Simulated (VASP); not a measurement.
# Mg3Fe (Pmm2) in VASP: notebook, part 2 of 2

VASP 6.6.1. The steps go on from the part before.

## (3) Density of states, revPBE+D2+U, collinear spin, ferromagnetic start

File run.py:

```python
from ase.calculators.vasp import Vasp
from ase.dft.dos import DOS
from ase.io import read

atoms = read('POSCAR')
atoms.set_initial_magnetic_moments([3.0, 0.0, 0.0, 0.0])
calc = Vasp(
    directory='calc',
    xc='revpbe',
    pp='PBE',
    setups='recommended',
    prec='Accurate',
    encut=450,
    ediff=1e-07,
    ismear=0,
    sigma=0.05,
    lreal=False,
    lasph=True,
    nelm=120,
    algo='Normal',
    isif=2,
    lwave=False,
    lcharg=False,
    ispin=2,
    lorbit=11,
    lmaxmix=4,
    ldautype=2,
    ldauprint=1,
    ivdw=1,
    ldau_luj={'Fe': {'L': 2, 'U': 7, 'J': 0}},
    kpts=[9, 6, 5],
    gamma=True,
)
atoms.calc = calc

print('energy (eV):', atoms.get_potential_energy())
print('free energy (eV):', atoms.get_potential_energy(force_consistent=True))
print('forces (eV/A):')
print(atoms.get_forces())
print('stress (eV/A^3, Voigt):', atoms.get_stress())
print('Fermi level (eV):', calc.get_fermi_level())
print('moment (muB):', atoms.get_magnetic_moment())
print('site moments (muB):', atoms.get_magnetic_moments())
dos = DOS(calc, width=0.1, window=(-10, 10), npts=201)
print('E - E_F (eV), DOS (1/eV)')
for e, g in zip(dos.get_energies(), dos.get_dos()):
    print(f'{e:8.3f} {g:10.4f}')
```

File POSCAR:

```
Mg3Fe
1.0
    2.9333910000      0.0000000000      0.0000000000
    0.0000000000      4.6695680000      0.0000000000
    0.0000000000      0.0000000000      5.1488220000
Fe Mg
1 3
Direct
    0.0000000000      0.0000000000      0.1588130000
    0.0000000000      0.5000000000      0.8578410000
    0.5000000000      0.5000000000      0.3201740000
    0.5000000000      0.0000000000      0.6631730000
```

Potentials or basis: VASP PAW PBE potentials, release 64 (Fe, Mg).

Run with:

```sh
$ python run.py
```

Log:

```text
energy (eV): -9.92758168
free energy (eV): -9.92889063
forces (eV/A):
[[ 0.          0.          0.21889137]
 [ 0.          0.         -1.31359517]
 [ 0.          0.          1.24116261]
 [ 0.          0.         -0.14645882]]
stress (eV/A^3, Voigt): [-0.05740089 -0.07506326 -0.06433849 -0.         -0.         -0.        ]
Fermi level (eV): 4.2447686
moment (muB): 3.4720474
site moments (muB): [ 3.623e+00  1.000e-03 -1.900e-02 -2.300e-02]
E - E_F (eV), DOS (1/eV)
 -10.000     0.0000
  -9.900     0.0000
  -9.800     0.0000
  -9.700     0.0000
  -9.600     0.0000
  -9.500     0.0000
[... 193 lines left out ...]
   9.900     0.0000
  10.000     0.0000
```

OUTCAR:

```text
ENCUT = 450.000000
   EDIFF = 1.00e-07
   GGA = RE
   PREC = Accurate
   ISIF = 2
   ISMEAR = 0
   ISPIN = 2
[... 1085 lines left out ...]
    1        0.437   0.385   5.977   6.799
    2        0.223   0.177   0.020   0.420
    3        0.218   0.173   0.020   0.412
    4        0.211   0.172   0.019   0.403
--------------------------------------------------
tot          1.090   0.907   6.036   8.033

 magnetization (x)

# of ion       s       p       d       tot
------------------------------------------
    1        0.039   0.021   3.563   3.623
    2       -0.001   0.003  -0.001   0.001
    3       -0.011  -0.007  -0.001  -0.019
    4       -0.009  -0.012  -0.002  -0.023
--------------------------------------------------
tot          0.018   0.005   3.559   3.582
```

INCAR:

```text
ENCUT = 450.000000
SIGMA = 0.050000
EDIFF = 1.00e-07
ALGO = Normal
GGA = RE
PREC = Accurate
ISIF = 2
ISMEAR = 0
ISPIN = 2
LDAUPRINT = 1
LDAUTYPE = 2
LMAXMIX = 4
LORBIT = 11
NELM = 120
IVDW = 1
LASPH = .TRUE.
LCHARG = .FALSE.
LWAVE = .FALSE.
LREAL = .FALSE.
LDAU = .TRUE.
LDAUL = 2 -1
LDAUU = 7.000 0.000
LDAUJ = 0.000 0.000
MAGMOM = 1*3.0000 3*0.0000
```

It took 4.3 min on 1 thread of Intel Xeon Platinum 8375C at 2.90GHz (Ice Lake), shared host; peak memory 0.23 GiB.

What came out:

| Item | Value |
| --- | --- |
| Free energy | -9.9289 eV |
| Pressure | 10.5 GPa |
| Largest force | 1.314 eV/Å |
| Band gap on the k mesh | none (metal or under the smearing width) |
| Net moment | 3.47 μB per cell |
| Site moments | Fe +3.62; Mg +0.00, -0.02 μB |
| Valence electrons inside the program's atomic spheres | Fe 6.80; Mg 0.42, 0.41, 0.40 |
| Dispersion energy per atom | -0.678 eV |

Forces in eV/Å, atoms in the order of the input:
```
Fe   0.000  0.000  0.219
Mg   0.000  0.000 -1.314
Mg   0.000  0.000  1.241
Mg   0.000  0.000 -0.146
```

Stress tensor (GPa, compression positive):
```
 9.20  0.00  0.00
 0.00 12.03  0.00
 0.00  0.00 10.31
```

States per cell in windows of 1 eV (zero at the Fermi level; states under -8 eV left out):
```tsv
from (eV)	up	down	Fe1_d_up	Fe1_d_down	Fe1_p_up	Fe1_p_down	Fe1_s_up	Fe1_s_down
-8.0	3.53	0.14	3.13	0.00	0.00	0.00	0.03	0.02
-7.0	1.24	0.33	0.89	0.00	0.01	0.01	0.04	0.03
-6.0	0.39	0.46	0.04	0.03	0.01	0.01	0.04	0.03
-5.0	0.43	1.12	0.02	0.62	0.02	0.01	0.03	0.03
-4.0	0.52	0.74	0.02	0.22	0.03	0.02	0.03	0.03
-3.0	0.67	0.76	0.02	0.06	0.04	0.04	0.03	0.03
-2.0	0.66	0.77	0.02	0.07	0.05	0.04	0.02	0.02
-1.0	0.59	0.89	0.02	0.19	0.05	0.04	0.02	0.01
0.0	0.63	1.25	0.03	0.49	0.04	0.03	0.02	0.02
1.0	0.82	1.68	0.04	0.88	0.05	0.03	0.03	0.02
2.0	0.87	1.28	0.04	0.69	0.05	0.02	0.02	0.02
3.0	0.78	1.65	0.04	0.75	0.04	0.04	0.02	0.04
4.0	0.73	1.12	0.04	0.22	0.04	0.05	0.02	0.02
5.0	0.20	0.41	0.01	0.05	0.02	0.03	0.00	0.01
6.0	0.21	0.27	0.01	0.02	0.01	0.01	0.00	0.00
7.0	0.06	0.11	0.00	0.01	0.00	0.00	0.00	0.00
```

Eigenvalues of the final occupation matrices:
```csv
site,spin,trace,eigenvalues
site 1 d,1,4.78,0.95 0.96 0.96 0.96 0.96
site 1 d,2,1.21,0.04 0.05 0.09 0.13 0.91
```

Caveat: atom-pairwise D2, TS and ULG terms overbind metals; the PAW data sets were made with another functional, which shifts forces and pressure a little; pairwise dispersion overbinds metals, which lowers pressure and volume; the U is typed as a test and isn't derived for this compound.

## (4) Electron localisation function, PBEsol+D3+U, collinear spin, random start

File INCAR:

```
SYSTEM = Mg3Fe
ALGO = Normal
EDIFF = 1E-6
ENCUT = 500
GGA = PS
ISIF = 2
ISMEAR = 0
ISPIN = 2
IVDW = 11
LASPH = .TRUE.
LCHARG = .TRUE.
LDAU = .TRUE.
LDAUJ = 0 0
LDAUL = 2 -1
LDAUPRINT = 1
LDAUTYPE = 2
LDAUU = 1 0
LELF = .TRUE.
LMAXMIX = 4
LORBIT = 11
LREAL = .FALSE.
LWAVE = .FALSE.
MAGMOM = 1.23 0 0 0
NELM = 120
NUPDOWN = 0
PREC = Accurate
SIGMA = 0.05
```

File Mg3Fe.cif:

```cif
data_Mg3Fe
_cell_length_a 2.93339100
_cell_length_b 4.66956800
_cell_length_c 5.14882200
_cell_angle_alpha 90.00000000
_cell_angle_beta 90.00000000
_cell_angle_gamma 90.00000000
_space_group_name_H-M_alt 'Pmm2'
_space_group_name_Hall 'P 2 -2'
_space_group_IT_number 25
loop_
_space_group_symop_operation_xyz
'x,y,z'
'-x,-y,z'
'-x,y,z'
'x,-y,z'
loop_
_atom_site_label
_atom_site_type_symbol
_atom_site_symmetry_multiplicity
_atom_site_Wyckoff_symbol
_atom_site_fract_x
_atom_site_fract_y
_atom_site_fract_z
_atom_site_occupancy
Fe1 Fe 1 a 0.0000000000 0.0000000000 0.1588130000 1
Mg1 Mg 1 b 0.0000000000 0.5000000000 0.8578410000 1
Mg2 Mg 1 d 0.5000000000 0.5000000000 0.3201740000 1
Mg3 Mg 1 c 0.5000000000 0.0000000000 0.6631730000 1
```

File KPOINTS:

```
k-points
0
G
  9 6 5
  0 0 0
```

File POSCAR:

```
Fe Mg
 1.0000000000000000
     2.9333909999999999    0.0000000000000000    0.0000000000000000
     0.0000000000000000    4.6695679999999999    0.0000000000000000
     0.0000000000000000    0.0000000000000000    5.1488220000000000
 Fe  Mg 
   1   3
Cartesian
  0.0000000000000000  0.0000000000000000  0.8176998682860001
  0.0000000000000000  2.3347840000000000  4.4168706133019997
  1.4666954999999999  2.3347840000000000  1.6485189350280001
  1.4666954999999999  0.0000000000000000  3.4145597322060000
```

Run with:

```sh
$ ase convert -i cif -o vasp Mg3Fe.cif POSCAR
$ cat potpaw_PBE.64/Fe/POTCAR potpaw_PBE.64/Mg/POTCAR > POTCAR
$ mpirun -np 1 vasp_std > vasp.out
```

Wall time 3 min (1 thread of Intel Xeon Platinum 8375C at 2.90GHz (Ice Lake), shared host); peak memory 0.27 GiB.

The run converged. Its results:

- Free energy: -12.1584 eV
- Pressure: -2.9 GPa
- Largest force: 0.049 eV/Å
- Net moment: 0.00 μB per cell
- Site moments: Fe +0.53; Mg -0.03 μB
- Valence electrons inside the program's atomic spheres: Fe 6.93; Mg 0.41, 0.40, 0.39
- Dispersion energy per atom: -0.194 eV

Forces in eV/Å, atoms in the order of the input:
```
Fe   0.000  0.000 -0.033
Mg   0.000  0.000  0.040
Mg   0.000  0.000  0.042
Mg   0.000  0.000 -0.049
```

Stress tensor (GPa, compression positive):
```
-3.53  0.00  0.00
 0.00 -2.37  0.00
 0.00  0.00 -2.78
```

Eigenvalues of the final occupation matrices:
```tsv
site	spin	trace	eigenvalues
site 1 d	1	3.44	0.39 0.67 0.72 0.83 0.83
site 1 d	2	2.86	0.32 0.34 0.68 0.72 0.81
```

Caveat: the moment is held away from its start; the PAW data sets were made with another functional, which shifts forces and pressure a little; the total moment is fixed, so each spin has its own Fermi level; the U is typed as a test and isn't derived for this compound.

## (5) Overview

| task | level | spin | U | fixed moment (μB) | cell | k mesh | cutoff (eV) | smearing | other keys | gap on the mesh (eV) | pressure (GPa) | moment (μB) | largest force (eV/Å) |
| --- | --- | --- | --- | --- | --- | --- | --- | --- | --- | --- | --- | --- | --- |
| relaxation of cell and atoms | PBE+U | collinear, ferromagnetic start | Fe d U = 8 eV | - | relaxed | 7 × 5 × 4 | 600 | fermi-dirac 0.05 eV | - | none | 0.0 | 3.04 | 0.01 |
| density of states | revPBE+D2+U | collinear, ferromagnetic start | Fe d U = 7 eV | - | as given | 9 × 6 × 5 | 450 | gaussian 0.05 eV | ENCUT = 450; LMAXMIX = 4 | none | 10.5 | 3.47 | 1.31 |
| electron localisation function | PBEsol+D3+U | collinear, random start | Fe d U = 1 eV | 0 | as given | 9 × 6 × 5 | 500 | gaussian 0.05 eV | - | - | -2.9 | 0.00 | 0.05 |

Alike in all rows: potentials or basis VASP PAW PBE potentials, release 64 (Fe, Mg).

Caveats: the U is typed as a test and isn't derived for this compound; the PAW data sets were made with another functional, which shifts forces and pressure a little (some runs); atom-pairwise D2, TS and ULG terms overbind metals (some runs); pairwise dispersion overbinds metals, which lowers pressure and volume (some runs); the moment is held away from its start (some runs); the total moment is fixed, so each spin has its own Fermi level (some runs).

Total energies depend on the potentials used, so only differences within one code and one set of settings carry meaning.
